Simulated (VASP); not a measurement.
# Rb3LuP2O8 (P-3m1) in VASP: electric field gradients with r2SCAN

Aim: the electric field gradients of Rb3LuP2O8 with r2SCAN.

Program: VASP 6.6.1. These are calculated values, not measurements. Logs are shortened: lines on timing, memory, paths and dates and some standing lists are left out, and cuts for length are marked.

## 1. The cell of the first run

The structure is trigonal, space group P-3m1 (No. 164). The conventional cell has a = 5.614 Å, b = 5.614 Å, c = 8.057 Å, α = 90.00°, β = 90.00°, γ = 120.00°. Rb (site symmetry -3m) has 12 O at 3.31 to 3.33 Å and 6 Rb at 3.79 Å and 6 P at 3.95 Å and 2 Lu at 4.03 Å within 4.3 Å. Rb (site symmetry 3m) has 13 O at 2.71 to 3.61 Å and 4 P at 3.25 to 3.83 Å and 3 Rb at 3.79 Å and 3 Lu at 3.84 Å within 3.9 Å. Within 2.9 Å of Lu (site symmetry -3m) lie 6 O at 2.18 Å. Within 2.0 Å of P (site symmetry 3m) lie 4 O at 1.51 to 1.55 Å. Within 2.2 Å of O (site symmetry m) lie 1 P at 1.55 Å and 1 Lu at 2.18 Å. Within 2.0 Å of O (site symmetry 3m) lie 1 P at 1.51 Å.

## 2. Electric field gradients, r2SCAN

POSCAR reads:

```
Rb3LuP2O8
1.0
    5.6142063633      0.0000000000      0.0000000000
   -2.8071031816      4.8620453327      0.0000000000
    0.0000000000      0.0000000000      8.0568821600
Rb Lu P O
3 1 2 8
Direct
    0.0000000000      0.0000000000      0.5000000000
    0.3333333333      0.6666666667      0.2554586700
    0.6666666667      0.3333333333      0.7445413300
    0.0000000000      0.0000000000      0.0000000000
    0.3333333333      0.6666666667      0.7798900400
    0.6666666667      0.3333333333      0.2201099600
    0.6327029700      0.8163514850      0.8454144200
    0.1836485150      0.3672970300      0.8454144200
    0.1836485150      0.8163514850      0.8454144200
    0.3672970300      0.1836485150      0.1545855800
    0.8163514850      0.6327029700      0.1545855800
    0.8163514850      0.1836485150      0.1545855800
    0.3333333333      0.6666666667      0.5920522400
    0.6666666667      0.3333333333      0.4079477600
```

INCAR.step1 reads:

```
SYSTEM = Rb3LuP2O8
  ALGO = Normal
  EDIFF = 1E-4
  ENCUT = 520
  GGA = PE
  ISMEAR = -1
  LASPH = .TRUE.
  LCHARG = .FALSE.
  LREAL = .FALSE.
  LWAVE = .TRUE.
  NBANDS = 68
  NELM = 100
  PREC = Accurate
  SIGMA = 0.02
```

INCAR.step2 reads:

```
SYSTEM = Rb3LuP2O8
  ALGO = Normal
  EDIFF = 1E-8
  ENCUT = 520
  ISIF = 2
  ISMEAR = -1
  ISTART = 1
  LASPH = .TRUE.
  LCHARG = .FALSE.
  LEFG = .TRUE.
  LMIXTAU = .TRUE.
  LREAL = .FALSE.
  LWAVE = .FALSE.
  METAGGA = R2SCAN
  NBANDS = 68
  NELM = 100
  PREC = Accurate
  SIGMA = 0.02
```

KPOINTS reads:

```
k-points
0
G
  5 5 3
  0 0 0
```

Potentials or basis: VASP PAW PBE potentials, release 64 (Rb_sv, Lu, P, O).

The run is started by

```
cat potpaw_PBE.64/Rb_sv/POTCAR potpaw_PBE.64/Lu/POTCAR potpaw_PBE.64/P/POTCAR potpaw_PBE.64/O/POTCAR > POTCAR
cp INCAR.step1 INCAR
mpirun -np 1 vasp_std > vasp.out
cp INCAR.step2 INCAR
mpirun -np 1 vasp_std > vasp.out
```

OUTCAR:

```text
SYSTEM = Rb3LuP2O8
   EDIFF = 1E-8
   ENCUT = 520
   ISIF = 2
   ISMEAR = -1
   ISTART = 1
   LASPH = .TRUE.
   LREAL = .FALSE.
   METAGGA = R2SCAN
   NELM = 100
   PREC = Accurate

 ion  position               nearest neighbor table
   1  0.000  0.000  0.500-   9 3.31  12 3.31  11 3.31   8 3.31   7 3.31  10 3.31  13 3.33  14 3.33
                            13 3.33  14 3.33  14 3.33  13 3.33   2 3.79   3 3.79   2 3.79   3 3.79
   2  0.333  0.667  0.255-  13 2.71  10 2.93  11 2.93  12 2.93  12 2.93  10 2.93  11 2.93   6 3.25
                             6 3.25   6 3.25  14 3.47  14 3.47  14 3.47   9 3.61   8 3.61   7 3.61
   3  0.667  0.333  0.745-  14 2.71   7 2.93   8 2.93   9 2.93   9 2.93   7 2.93   8 2.93   5 3.25
                             5 3.25   5 3.25  13 3.47  13 3.47  13 3.47  12 3.61  11 3.61  10 3.61
   4  0.000  0.000  0.000-   9 2.18  12 2.18  11 2.18   8 2.18   7 2.18  10 2.18   2 3.84   3 3.84
                             2 3.84   3 3.84   3 3.84   2 3.84   1 4.03   1 4.03
   5  0.333  0.667  0.780-  13 1.51   9 1.55   8 1.55   7 1.55   3 3.25   3 3.25   3 3.25   2 3.83
                             1 3.95   1 3.95   1 3.95   2 4.23
   6  0.667  0.333  0.220-  14 1.51  12 1.55  11 1.55  10 1.55   2 3.25   2 3.25   2 3.25   3 3.83
                             1 3.95   1 3.95   1 3.95   3 4.23
   7  0.633  0.816  0.845-   5 1.55   4 2.18   3 2.93   3 2.93   1 3.31   2 3.61
   8  0.184  0.367  0.845-   5 1.55   4 2.18   3 2.93   3 2.93   1 3.31   2 3.61
   9  0.184  0.816  0.845-   5 1.55   4 2.18   3 2.93   3 2.93   1 3.31   2 3.61
  10  0.367  0.184  0.155-   6 1.55   4 2.18   2 2.93   2 2.93   1 3.31   3 3.61
  11  0.816  0.633  0.155-   6 1.55   4 2.18   2 2.93   2 2.93   1 3.31   3 3.61
  12  0.816  0.184  0.155-   6 1.55   4 2.18   2 2.93   2 2.93   1 3.31   3 3.61
  13  0.333  0.667  0.592-   5 1.51   2 2.71   1 3.33   1 3.33   1 3.33   3 3.47   3 3.47   3 3.47

  14  0.667  0.333  0.408-   6 1.51   3 2.71   1 3.33   1 3.33   1 3.33   2 3.47   2 3.47   2 3.47

  LATTYP: Found a hexagonal cell.
 ALAT       =     5.6142063633
 C/A-ratio  =     1.4350883524

  Lattice vectors:

 A1 = (   5.6142063633,   0.0000000000,   0.0000000000)
 A2 = (  -2.8071031816,   4.8620453327,   0.0000000000)
 A3 = (   0.0000000000,   0.0000000000,   8.0568821600)

Analysis of symmetry for initial positions (statically):
=====================================================================
 Subroutine PRICEL returns:
 Original cell was already a primitive cell.

 Routine SETGRP: Setting up the symmetry group for a
 hexagonal supercell.

 Subroutine GETGRP returns: Found 12 space group operations
 (whereof 12 operations were pure point group operations)
 out of a pool of 24 trial point group operations.

The static configuration has the point symmetry D_3d.

[... 1044 lines left out ...]
     -0.00000      3.24136      6.28348         0.000000      0.000000     -0.028858
      2.80710      1.62068      1.77340         0.000000      0.000000      0.028858
      1.26054      3.96914      6.81140        -0.218439     -0.126116     -0.176932
      0.00000      1.78581      6.81140         0.000000      0.252232     -0.176932
     -1.26054      3.96914      6.81140         0.218439     -0.126116     -0.176932
      1.54656      0.89291      1.24548         0.218439      0.126116      0.176932
      2.80710      3.07623      1.24548        -0.000000     -0.252232      0.176932
      4.06765      0.89291      1.24548        -0.218439      0.126116      0.176932
     -0.00000      3.24136      4.77010         0.000000      0.000000     -0.042982
      2.80710      1.62068      3.28679         0.000000      0.000000      0.042982
 -----------------------------------------------------------------------------------
    total drift:                                0.000000      0.000000     -0.000000

  FREE ENERGIE OF THE ION-ELECTRON SYSTEM (eV)
  ---------------------------------------------------
  free  energy   TOTEN  =      -184.7942373593 eV

  energy  without entropy=     -184.7942373593  energy(sigma->0) =     -184.79423736

 Electric field gradients (V/A^2)
---------------------------------------------------------------------
 ion       V_xx      V_yy      V_zz      V_xy      V_xz      V_yz
---------------------------------------------------------------------
   1      -0.664    -0.664     1.329     0.000    -0.000     0.000
   2      -0.585    -0.585     1.170     0.000     0.000    -0.000
   3      -0.585    -0.585     1.170     0.000     0.000    -0.000
   4     -34.731   -34.725    69.456     0.005     0.000    -0.000
   5      12.388    12.389   -24.777     0.000    -0.000     0.000
   6      12.388    12.389   -24.777     0.000    -0.000     0.000
   7      44.144   -13.899   -30.244    50.263    33.294    19.222
   8     -42.918    73.162   -30.244    -0.002     0.000   -38.445
   9      44.144   -13.899   -30.245   -50.267   -33.294    19.222
  10      44.144   -13.899   -30.244    50.263    33.294    19.222
  11     -42.918    73.162   -30.244    -0.002     0.000   -38.445
  12      44.144   -13.899   -30.245   -50.267   -33.294    19.222
  13     -35.463   -35.467    70.930    -0.003    -0.000     0.000
  14     -35.463   -35.467    70.930    -0.003    -0.000     0.000
---------------------------------------------------------------------

 Electric field gradients after diagonalization (V/A^2)
 (convention: |V_zz| > |V_xx| > |V_yy|)
----------------------------------------------------------------------
 ion       V_xx      V_yy      V_zz     asymmetry (V_yy - V_xx)/ V_zz
----------------------------------------------------------------------
   1      -0.665    -0.664     1.329       0.000
   2      -0.585    -0.585     1.170       0.000
   3      -0.585    -0.585     1.170       0.000
   4     -34.733   -34.723    69.456       0.000
   5      12.389    12.388   -24.777       0.000
   6      12.389    12.388   -24.777       0.000
   7     -42.971   -42.918    85.889       0.001
   8     -42.971   -42.918    85.889       0.001
   9     -42.971   -42.921    85.892       0.001
  10     -42.971   -42.918    85.889       0.001
  11     -42.971   -42.918    85.889       0.001
  12     -42.971   -42.921    85.892       0.001
  13     -35.469   -35.462    70.930       0.000
  14     -35.469   -35.462    70.930       0.000
----------------------------------------------------------------------

           NMR quadrupolar parameters

 Cq : quadrupolar parameter    Cq=e*Q*V_zz/h
 eta: asymmetry parameters     (V_yy - V_xx)/ V_zz
 Q  : nuclear electric quadrupole moment in mb (millibarn)
----------------------------------------------------------------------
 ion       Cq(MHz)       eta       Q (mb)
----------------------------------------------------------------------
   1       0.003       0.000       1.000
   2       0.003       0.000       1.000
   3       0.003       0.000       1.000
   4       0.168       0.000       1.000
   5      -0.060       0.000       1.000
   6      -0.060       0.000       1.000
   7       0.208       0.001       1.000
   8       0.208       0.001       1.000
   9       0.208       0.001       1.000
  10       0.208       0.001       1.000
  11       0.208       0.001       1.000
  12       0.208       0.001       1.000
  13       0.172       0.000       1.000
  14       0.172       0.000       1.000
----------------------------------------------------------------------
```

OUTCAR.step1:

```text
SYSTEM = Rb3LuP2O8
   EDIFF = 1E-4
   ENCUT = 520
   GGA = PE
   ISMEAR = -1
   LASPH = .TRUE.
[... 1102 lines left out ...]
      4.06765      0.89291      1.24548         0.229910     -0.132739      0.011794
     -0.00000      3.24136      4.77010         0.000000     -0.000000     -0.751220
      2.80710      1.62068      3.28679         0.000000     -0.000000      0.751220
 -----------------------------------------------------------------------------------
    total drift:                                0.000000      0.000000     -0.000000

  FREE ENERGIE OF THE ION-ELECTRON SYSTEM (eV)
  ---------------------------------------------------
  free  energy   TOTEN  =       -93.3084844078 eV

  energy  without entropy=      -93.3084844078  energy(sigma->0) =      -93.30848441
```

Wall time 9.2 min (1 thread of Intel Xeon 6975P-C (Granite Rapids), shared host); peak memory 0.45 GiB.

What came out:

| Item | Value |
| --- | --- |
| Free energy | -184.7942 eV |
| Pressure | 1.5 GPa |
| Largest force | 0.308 eV/Å |
| Band gap on the k mesh | 5.62 eV (least direct gap 5.83 eV) |
| Largest electric field gradient by atom | Rb +1.3, +1.2 (each value once); Lu +69.5; P -24.8; O +85.9, +70.9 (each value once) V/Å² |

Forces in eV/Å, atoms in the order of the input:
```
Rb   0.000  0.000  0.000
Rb   0.000  0.000 -0.009
Rb   0.000  0.000  0.009
Lu   0.000  0.000  0.000
P    0.000  0.000 -0.029
P    0.000  0.000  0.029
O   -0.218 -0.126 -0.177
O    0.000  0.252 -0.177
O    0.218 -0.126 -0.177
O    0.218  0.126  0.177
O    0.000 -0.252  0.177
O   -0.218  0.126  0.177
O    0.000  0.000 -0.043
O    0.000  0.000  0.043
```

Electric field gradients, principal values (V/Å²):
```
atom    least   middle  greatest (by size)
1 Rb   -0.664   -0.665               1.329
2 Rb   -0.585   -0.585               1.170
3 Rb   -0.585   -0.585               1.170
4 Lu  -34.723  -34.733              69.456
 5 P   12.388   12.389             -24.777
 6 P   12.388   12.389             -24.777
 7 O  -42.918  -42.971              85.889
 8 O  -42.918  -42.971              85.889
 9 O  -42.921  -42.971              85.892
10 O  -42.918  -42.971              85.889
11 O  -42.918  -42.971              85.889
12 O  -42.921  -42.971              85.892
13 O  -35.462  -35.469              70.930
14 O  -35.462  -35.469              70.930
```

Caveat: without QUAD_EFG the Cq values of the log hold for a quadrupole moment of 1 mb, not for the nuclei; the PAW data sets were made with another functional, which shifts forces and pressure a little; spin-orbit coupling is left out, which moves the levels of the heavy elements.
